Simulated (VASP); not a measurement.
# PW (base) (Pnma) in VASP: notebook

Runs on PW (base). Level: PBEsol. Tasks: single point, relaxation of cell and atoms.

Everything below comes from runs of VASP 6.6.1. Logs are shortened: lines on timing, memory, paths and dates and some standing lists are left out, and cuts for length are marked.

## (1) The crystal as given

The structure is orthorhombic, space group Pnma (No. 62). Conventional cell: a = 5.690 Å, b = 3.225 Å, c = 6.223 Å, α = 90.00°, β = 90.00°, γ = 90.00°. P (site symmetry m) has 6 W at 2.46 to 2.53 Å and 2 P at 2.75 Å as nearest neighbours. W (site symmetry m) has 6 P at 2.46 to 2.53 Å as nearest neighbours.

## (2) Single point, PBEsol

The input, INCAR:

```
SYSTEM = PW
  ALGO = Normal
  EDIFF = 1E-6
  ENCUT = 520
  GGA = PS
  ISIF = 2
  ISMEAR = 0
  LASPH = .TRUE.
  LCHARG = .FALSE.
  LREAL = .FALSE.
  LWAVE = .FALSE.
  NBANDS = 48
  NELM = 100
  PREC = Accurate
  SIGMA = 0.1
```

The input, KPOINTS:

```
k-points
0
G
  6 12 6
  0 0 0
```

The input, POSCAR:

```
PW
1.0
    5.6900212281      0.0000000000      0.0000000000
    0.0000000000      3.2254870749      0.0000000000
    0.0000000000      0.0000000000      6.2230605159
P W
4 4
Direct
    0.8178529835      0.7500000000      0.5649720589
    0.1821470165      0.2500000000      0.4350279411
    0.6821470165      0.2500000000      0.0649720589
    0.3178529835      0.7500000000      0.9350279411
   -0.0133272484      0.7500000000      0.1880929988
    0.0133272484      0.2500000000      0.8119070012
    0.5133272484      0.2500000000      0.6880929988
    0.4866727516      0.7500000000      0.3119070012
```

Potentials or basis: VASP PAW PBE potentials, release 64 (P, W_sv).

Started as:

```bash
$ cat potpaw_PBE.64/P/POTCAR potpaw_PBE.64/W_sv/POTCAR > POTCAR
$ mpirun -np 1 vasp_std > vasp.out
```

OUTCAR:

```text
SYSTEM = PW
   EDIFF = 1E-6
   ENCUT = 520
   GGA = PS
   ISIF = 2
   ISMEAR = 0
   LASPH = .TRUE.
   LREAL = .FALSE.
   NELM = 100
   PREC = Accurate

 ion  position               nearest neighbor table
   1  0.818  0.750  0.565-   8 2.46   7 2.49   7 2.49   6 2.49   6 2.49   5 2.53   2 2.75   2 2.75

   2  0.182  0.250  0.435-   7 2.46   8 2.49   8 2.49   5 2.49   5 2.49   6 2.53   1 2.75   1 2.75

   3  0.682  0.250  0.065-   6 2.46   5 2.49   5 2.49   8 2.49   8 2.49   7 2.53   4 2.75   4 2.75

   4  0.318  0.750  0.935-   5 2.46   6 2.49   6 2.49   7 2.49   7 2.49   8 2.53   3 2.75   3 2.75

   5  0.987  0.750  0.188-   4 2.46   3 2.49   3 2.49   2 2.49   2 2.49   1 2.53   6 2.85   6 2.85
                             8 2.95   8 2.95
   6  0.013  0.250  0.812-   3 2.46   4 2.49   4 2.49   1 2.49   1 2.49   2 2.53   5 2.85   5 2.85
                             7 2.95   7 2.95
   7  0.513  0.250  0.688-   2 2.46   1 2.49   1 2.49   4 2.49   4 2.49   3 2.53   8 2.85   8 2.85
                             6 2.95   6 2.95
   8  0.487  0.750  0.312-   1 2.46   2 2.49   2 2.49   3 2.49   3 2.49   4 2.53   7 2.85   7 2.85
                             5 2.95   5 2.95

  LATTYP: Found a simple orthorhombic cell.
 ALAT       =     3.2254870749
 B/A-ratio  =     1.7640812367
 C/A-ratio  =     1.9293397776

  Lattice vectors:

 A1 = (   0.0000000000,  -3.2254870749,   0.0000000000)
 A2 = (   5.6900212281,   0.0000000000,   0.0000000000)
 A3 = (   0.0000000000,   0.0000000000,   6.2230605159)

Analysis of symmetry for initial positions (statically):
=====================================================================
 Subroutine PRICEL returns:
 Original cell was already a primitive cell.

 Routine SETGRP: Setting up the symmetry group for a
 simple orthorhombic supercell.

 Subroutine GETGRP returns: Found  8 space group operations
 (whereof  2 operations were pure point group operations)
 out of a pool of  8 trial point group operations.

The static configuration has the point symmetry S_2 .
 The point group associated with its full space group is D_2h.

Analysis of symmetry for dynamics (positions and initial velocities):
=====================================================================
 Subroutine PRICEL returns:
 Original cell was already a primitive cell.

 Routine SETGRP: Setting up the symmetry group for a
 simple orthorhombic supercell.

 Subroutine GETGRP returns: Found  8 space group operations
 (whereof  2 operations were pure point group operations)
 out of a pool of  8 trial point group operations.

The dynamic configuration has the point symmetry S_2 .
 The point group associated with its full space group is D_2h.

 Subroutine INISYM returns: Found  8 space group operations
 (whereof  2 operations are pure point group operations),
 and found     1 'primitive' translations

----------------------------------------------------------------------------------------

                                     Primitive cell

  volume of cell :     114.2124

  direct lattice vectors                    reciprocal lattice vectors
     5.690021228  0.000000000  0.000000000     0.175746269  0.000000000  0.000000000
     0.000000000  3.225487075  0.000000000     0.000000000  0.310030695  0.000000000
     0.000000000  0.000000000  6.223060516     0.000000000  0.000000000  0.160692636

  length of vectors
     5.690021228  3.225487075  6.223060516     0.175746269  0.310030695  0.160692636

  position of ions in fractional coordinates (direct lattice)
     0.817852984  0.750000000  0.564972059
     0.182147016  0.250000000  0.435027941
     0.682147016  0.250000000  0.064972059
     0.317852984  0.750000000  0.935027941
     0.986672752  0.750000000  0.188092999
     0.013327248  0.250000000  0.811907001
     0.513327248  0.250000000  0.688092999
     0.486672752  0.750000000  0.311907001

  ion indices of the primitive-cell ions
   primitive index   ion index
                 1           1
                 2           2
                 3           3
                 4           4
                 5           5
                 6           6
                 7           7
                 8           8

----------------------------------------------------------------------------------------

 KPOINTS: k-points

Automatic generation of k-mesh.
 Grid dimensions read from file:
 generate k-points for:    6   12    6

 Generating k-lattice:

  Cartesian coordinates                     Fractional coordinates (reciprocal lattice)
     0.029291045  0.000000000  0.000000000     0.166666667  0.000000000  0.000000000
     0.000000000  0.025835891  0.000000000     0.000000000  0.083333333  0.000000000
     0.000000000  0.000000000  0.026782106     0.000000000  0.000000000  0.166666667

  Length of vectors
     0.029291045  0.025835891  0.026782106

  Shift w.r.t. Gamma in fractional coordinates (k-lattice)
     0.000000000  0.000000000  0.000000000

 Subroutine IBZKPT returns following result:
 ===========================================

 Found    112 irreducible k-points:

 Following reciprocal coordinates:
            Coordinates               Weight
  0.000000  0.000000  0.000000      1.000000
  0.166667  0.000000  0.000000      2.000000
  0.333333  0.000000  0.000000      2.000000
  0.500000  0.000000  0.000000      1.000000
  0.000000  0.083333  0.000000      2.000000
  0.166667  0.083333  0.000000      4.000000
[... 16 lines left out ...]
  0.333333  0.416667  0.000000      4.000000
  0.500000  0.416667  0.000000      2.000000
 [... further k-points ...]
   k-points           NKPTS =    112   k-points in BZ     NKDIM =    112   number of bands    NBANDS=     48
   number of dos      NEDOS =    301   number of ions     NIONS =      8
   total plane-waves  NPLWV =  48384
   dimension x,y,z NGX =    42 NGY =   24 NGZ =   48
   dimension x,y,z NGXF=    84 NGYF=   48 NGZF=   96
   ions per type =               4   4
   NGX,Y,Z   is equivalent  to a cutoff of  12.27, 12.37, 12.82 a.u.
   NGXF,Y,Z  is equivalent  to a cutoff of  24.54, 24.74, 25.65 a.u.
 SYSTEM =  PW
   PREC   = accura    normal or accurate (medium, high low for compatibility)
   ISTART =      0    job   : 0-new  1-cont  2-samecut
   ICHARG =      2    charge: 1-file 2-atom 10-const
   ISPIN  =      1    spin polarized calculation?
   LNONCOLLINEAR =      F non collinear calculations
   LSORBIT =      F    spin-orbit coupling
   LASPH  =      T    aspherical Exc in radial PAW
   ENCUT  =  520.0 eV  38.22 Ry    6.18 a.u.  10.58  6.00 11.57*2*pi/ulx,y,z
   NELM   =    100;   NELMIN=  2; NELMDL= -5     # of ELM steps
   EDIFF  = 0.1E-05   stopping-criterion for ELM
   LREAL  =      F    real-space projection
   EDIFFG = 0.1E-04   stopping-criterion for IOM
   NSW    =      0    number of steps for IOM
   IBRION =     -1    ionic relax: 0-MD 1-quasi-New 2-CG
   NFREE  =      0    steps in history (QN), initial steepest desc. (CG)
   ISIF   =      2    stress and relaxation
   ISYM   =      2    0-nonsym 1-usesym 2-fastsym
   POTIM  = 0.5000    time-step for ionic-motion
   TEBEG  =    0.0;   TEEND  =   0.0 temperature during run
   PSTRESS=    0.0 pullay stress
   NELECT =      76.0000    total number of electrons
   NUPDOWN=      -1.0000    fix difference up-down
   EMIN   =  10.00;   EMAX   =-10.00  energy-range for DOS
   EFERMI =   0.00;   METHOD = LEGACY
   ISMEAR =     0;   SIGMA  =   0.10  broadening in eV -4-tet -1-fermi 0-gaus
   EFERMI_NEDOS =   21; number of points for ismear=-14 and -15
   IALGO  =     38    algorithm
   IMIX   =      4    mixing-type and parameters
     AMIX     =   0.40;   BMIX     =  1.00
     AMIX_MAG =   1.60;   BMIX_MAG =  1.00
  volume/ion in A,a.u.               =      14.28        96.34
  Fermi-wavevector in a.u.,A,eV,Ry     =   1.429250  2.700891 27.793388  2.042756
  Thomas-Fermi vector in A             =   2.549224
   LORBIT       =      0    0 simple, 1 ext, 2 COOP (PROOUT), +10 PAW based schemes
   GGA     = PS    functional components
   LHFCALC =     F    Hartree Fock is set to
   AEXX    =    0.0000 exact exchange contribution
   IVDW    =     0    specifies the selected vdW correction
   LEPSILON=     F    determine dielectric tensor
   LRPA    =     F    only Hartree local field effects (RPA)
 non-spin polarized calculation
 Gauss-broadening in eV      SIGMA  =   0.10
  energy-cutoff  :      520.00
  volume of cell :      114.21
 maximum number of plane-waves:      3112
   NGX = 21   NGY = 11   NGZ = 23

 number of electron      76.0000004 magnetization

 Free energy of the ion-electron system (eV)
  ---------------------------------------------------
  ext. energy  EPLUGINS =         0.00000000
  ---------------------------------------------------
  free energy    TOTEN  =       -81.95725705 eV

  energy without entropy =      -81.94133311  energy(sigma->0) =      -81.94929508

 E-fermi :  11.5133     XC(G=0): -12.9185

 val. band max:       11.5009218882   @ k =   0.0000   0.2500   0.1667
 cond. band min:      11.5179723840   @ k =   0.5000   0.3333   0.0000
 fundamental gap:      0.0170504958
 Fermi energy:        11.5133206278

 k-point     1 :       0.0000    0.0000    0.0000
  band No.  band energies     occupation
      1     -62.7237      2.00000
      2     -62.6992      2.00000
      3     -62.6862      2.00000
      4     -62.6619      2.00000
      5     -27.3146      2.00000
      6     -27.2488      2.00000
[... 40 lines left out ...]
     47      14.9892      0.00000
     48      15.0746      0.00000

 k-point     2 :       0.1667    0.0000    0.0000
  band No.  band energies     occupation
      1     -62.7221      2.00000
      2     -62.7009      2.00000
      3     -62.6846      2.00000
      4     -62.6635      2.00000
      5     -27.2992      2.00000
      6     -27.2262      2.00000
[... 40 lines left out ...]
     47      15.0528      0.00000
     48      15.1111      0.00000

 k-point     3 :       0.3333    0.0000    0.0000
  band No.  band energies     occupation
      1     -62.7176      2.00000
      2     -62.7053      2.00000
      3     -62.6801      2.00000
      4     -62.6680      2.00000
      5     -27.2658      2.00000
      6     -27.2051      2.00000
[... 40 lines left out ...]
     47      14.9669      0.00000
     48      15.0224      0.00000

 k-point     4 :       0.5000    0.0000    0.0000
  band No.  band energies     occupation
      1     -62.7115      2.00000
      2     -62.7115      2.00000
      3     -62.6741      2.00000
      4     -62.6741      2.00000
      5     -27.2326      2.00000
      6     -27.2326      2.00000
[... 958 lines left out ...]
     47      15.4886      0.00000
     48      15.5472      0.00000

 k-point    23 :       0.3333    0.4167    0.0000
  band No.  band energies     occupation
      1     -62.6972      2.00000
      2     -62.6874      2.00000
      3     -62.6850      2.00000
      4     -62.6753      2.00000
      5     -27.2131      2.00000
      6     -27.2045      2.00000
[... 40 lines left out ...]
     47      15.0918      0.00000
     48      15.3978      0.00000

 k-point    24 :       0.5000    0.4167    0.0000
  band No.  band energies     occupation
      1     -62.6911      2.00000
      2     -62.6911      2.00000
      3     -62.6814      2.00000
      4     -62.6814      2.00000
      5     -27.2052      2.00000
      6     -27.2052      2.00000
[... 40 lines left out ...]
     47      14.9977      0.00000
     48      14.9977      0.00000

 [... further k-points ...]
[... 5 lines left out ...]
  --------------------------------------------------------------------------------------
  -------------------------------------------------------------------------------------
  Total        0.3472075      0.2923736      0.2830328      0.0000000      0.0000000      0.0000000
  in kB        4.8706455      4.1014320      3.9703982      0.0000000      0.0000000      0.0000000
  external PRESSURE =       4.3141586 kB  Pullay stress =       0.0000000 kB

 VOLUME and BASIS-vectors are now :
 -----------------------------------------------------------------------------
  energy-cutoff  :      520.00
  volume of cell :      114.21
      direct lattice vectors                 reciprocal lattice vectors
     5.690021228  0.000000000  0.000000000     0.175746269  0.000000000  0.000000000
     0.000000000  3.225487075  0.000000000     0.000000000  0.310030695  0.000000000
     0.000000000  0.000000000  6.223060516     0.000000000  0.000000000  0.160692636

 POSITION                                       TOTAL-FORCE (eV/Angst)
 -----------------------------------------------------------------------------------
      4.65360      2.41912      3.51586         0.010309      0.000000     -0.001065
      1.03642      0.80637      2.70721        -0.010309      0.000000      0.001065
      3.88143      0.80637      0.40433        -0.010309      0.000000     -0.001065
      1.80859      2.41912      5.81874         0.010309      0.000000      0.001065
      5.61419      2.41912      1.17051        -0.001385     -0.000000      0.006061
      0.07583      0.80637      5.05255         0.001385     -0.000000     -0.006061
      2.92084      0.80637      4.28204         0.001385     -0.000000      0.006061
      2.76918      2.41912      1.94102        -0.001385      0.000000     -0.006061
 -----------------------------------------------------------------------------------
    total drift:                                0.000000      0.000000      0.000000

  FREE ENERGIE OF THE ION-ELECTRON SYSTEM (eV)
  ---------------------------------------------------
  free  energy   TOTEN  =       -81.9572570450 eV

  energy  without entropy=      -81.9413331080  energy(sigma->0) =      -81.94929508
```

Run time: 5.5 min. Hardware: 1 thread of AMD EPYC 9R14 (Zen 4), shared host; peak memory 0.49 GiB.

Results:

- Free energy: -81.9573 eV
- Pressure: 0.4 GPa
- Largest force: 0.010 eV/Å
- Band gap on the k mesh: none (metal or under the smearing width)

Forces on the atoms (eV/Å):
```
P    0.010  0.000 -0.001
P   -0.010  0.000  0.001
P   -0.010  0.000 -0.001
P    0.010  0.000  0.001
W   -0.001  0.000  0.006
W    0.001  0.000 -0.006
W    0.001  0.000  0.006
W   -0.001  0.000 -0.006
```

Stress tensor (GPa, compression positive):
```
0.49 0.00 0.00
0.00 0.41 0.00
0.00 0.00 0.40
```

Levels at points of the mesh, in eV from the Fermi level:
```
           k point  band 36  band 37  band 38  band 39  band 40  band 41
(0.00, 0.00, 0.00)    -0.98    -0.93    -0.72    -0.53     0.53     0.87
(0.50, 0.00, 0.00)    -1.34    -0.53    -0.53     0.54     0.54     1.36
(0.00, 0.50, 0.00)    -2.56    -0.36    -0.36    -0.05    -0.05     2.14
(0.50, 0.50, 0.00)    -2.59     0.98     0.98     0.98     0.98     2.40
(0.00, 0.00, 0.50)    -1.81    -1.43    -1.43     0.09     0.09     0.99
(0.50, 0.00, 0.50)    -1.58    -0.82    -0.82     0.41     0.41     0.76
(0.00, 0.50, 0.50)    -1.86    -0.50    -0.50     0.55     0.55     2.27
(0.50, 0.50, 0.50)    -2.15     0.37     0.37     0.37     0.37     2.22
```

Caveat: the PAW data sets were made with another functional, which shifts forces and pressure a little. The run has no spin-orbit coupling, so splittings on W are missing.

[end of part 1 of 2]
